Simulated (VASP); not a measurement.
Set up this calculation in VASP 6.6.1, as the native input.

* Task: single point
* Functional: PBEsol
* Potentials or basis: VASP PAW PBE potentials, release 64 (Ti_sv, Ag, Hg)
* Cutoff: 520 eV
* k mesh: 8 × 8 × 8
* Occupations: fermi-dirac, width 0.03 eV
* Spin: no spin polarisation
* Dipole correction: no
* Further INCAR settings: ALGO = Normal; EDIFF = 1e-06; NBANDS = 32

The structure of TiAgHg2 lies in POSCAR:

```
TiAgHg2
1.0
    4.0670000000      0.0000000000      0.0000000000
    0.0000000000      4.0670000000      0.0000000000
    0.0000000000      0.0000000000      4.0600000000
Ti Ag Hg
1 1 2
Direct
    0.5000000000      0.5000000000      0.0000000000
    0.0000000000      0.0000000000      0.0000000000
    0.0000000000      0.5000000000      0.5000000000
    0.5000000000      0.0000000000      0.5000000000
```

This cell differs from its parent crystal: equal xx and yy strain of -2 %.

The input as run:

INCAR

```
SYSTEM = TiAgHg2
PREC = Accurate
ENCUT = 520
EDIFF = 1E-6
ISMEAR = -1
SIGMA = 0.03
LREAL = .False.
LASPH = .True.
NELM = 80
ALGO = Normal
ISIF = 2
LWAVE = .False.
LCHARG = .False.
GGA = PS
NBANDS = 32
```

KPOINTS

```
Automatic mesh
0
Gamma
  8 8 8
  0 0 0
```

Potentials or basis: VASP PAW PBE potentials, release 64 (Ti_sv, Ag, Hg).

The run is started by

```sh
$ cat potpaw_PBE.64/Ti_sv/POTCAR potpaw_PBE.64/Ag/POTCAR potpaw_PBE.64/Hg/POTCAR > POTCAR
$ mpirun -np 1 vasp_std > vasp.out
```

It gave:

| Quantity | Value |
| --- | --- |
| Pressure | 14.9 GPa |
| Band gap on the k mesh | zero (an odd number of electrons rules out a gap without spin polarisation) |

Caveat: the cell differs from its parent crystal (equal xx and yy strain of -2 %); the cell stands under pressure; the PAW data sets were made with another functional, which shifts forces and pressure a little; spin-orbit coupling is left out, which moves the levels of the heavy elements.

It took 73 s on 1 thread of AMD EPYC 9R45 96-Core Processor (Zen 5) (shared host), peak memory 0.26 GiB.
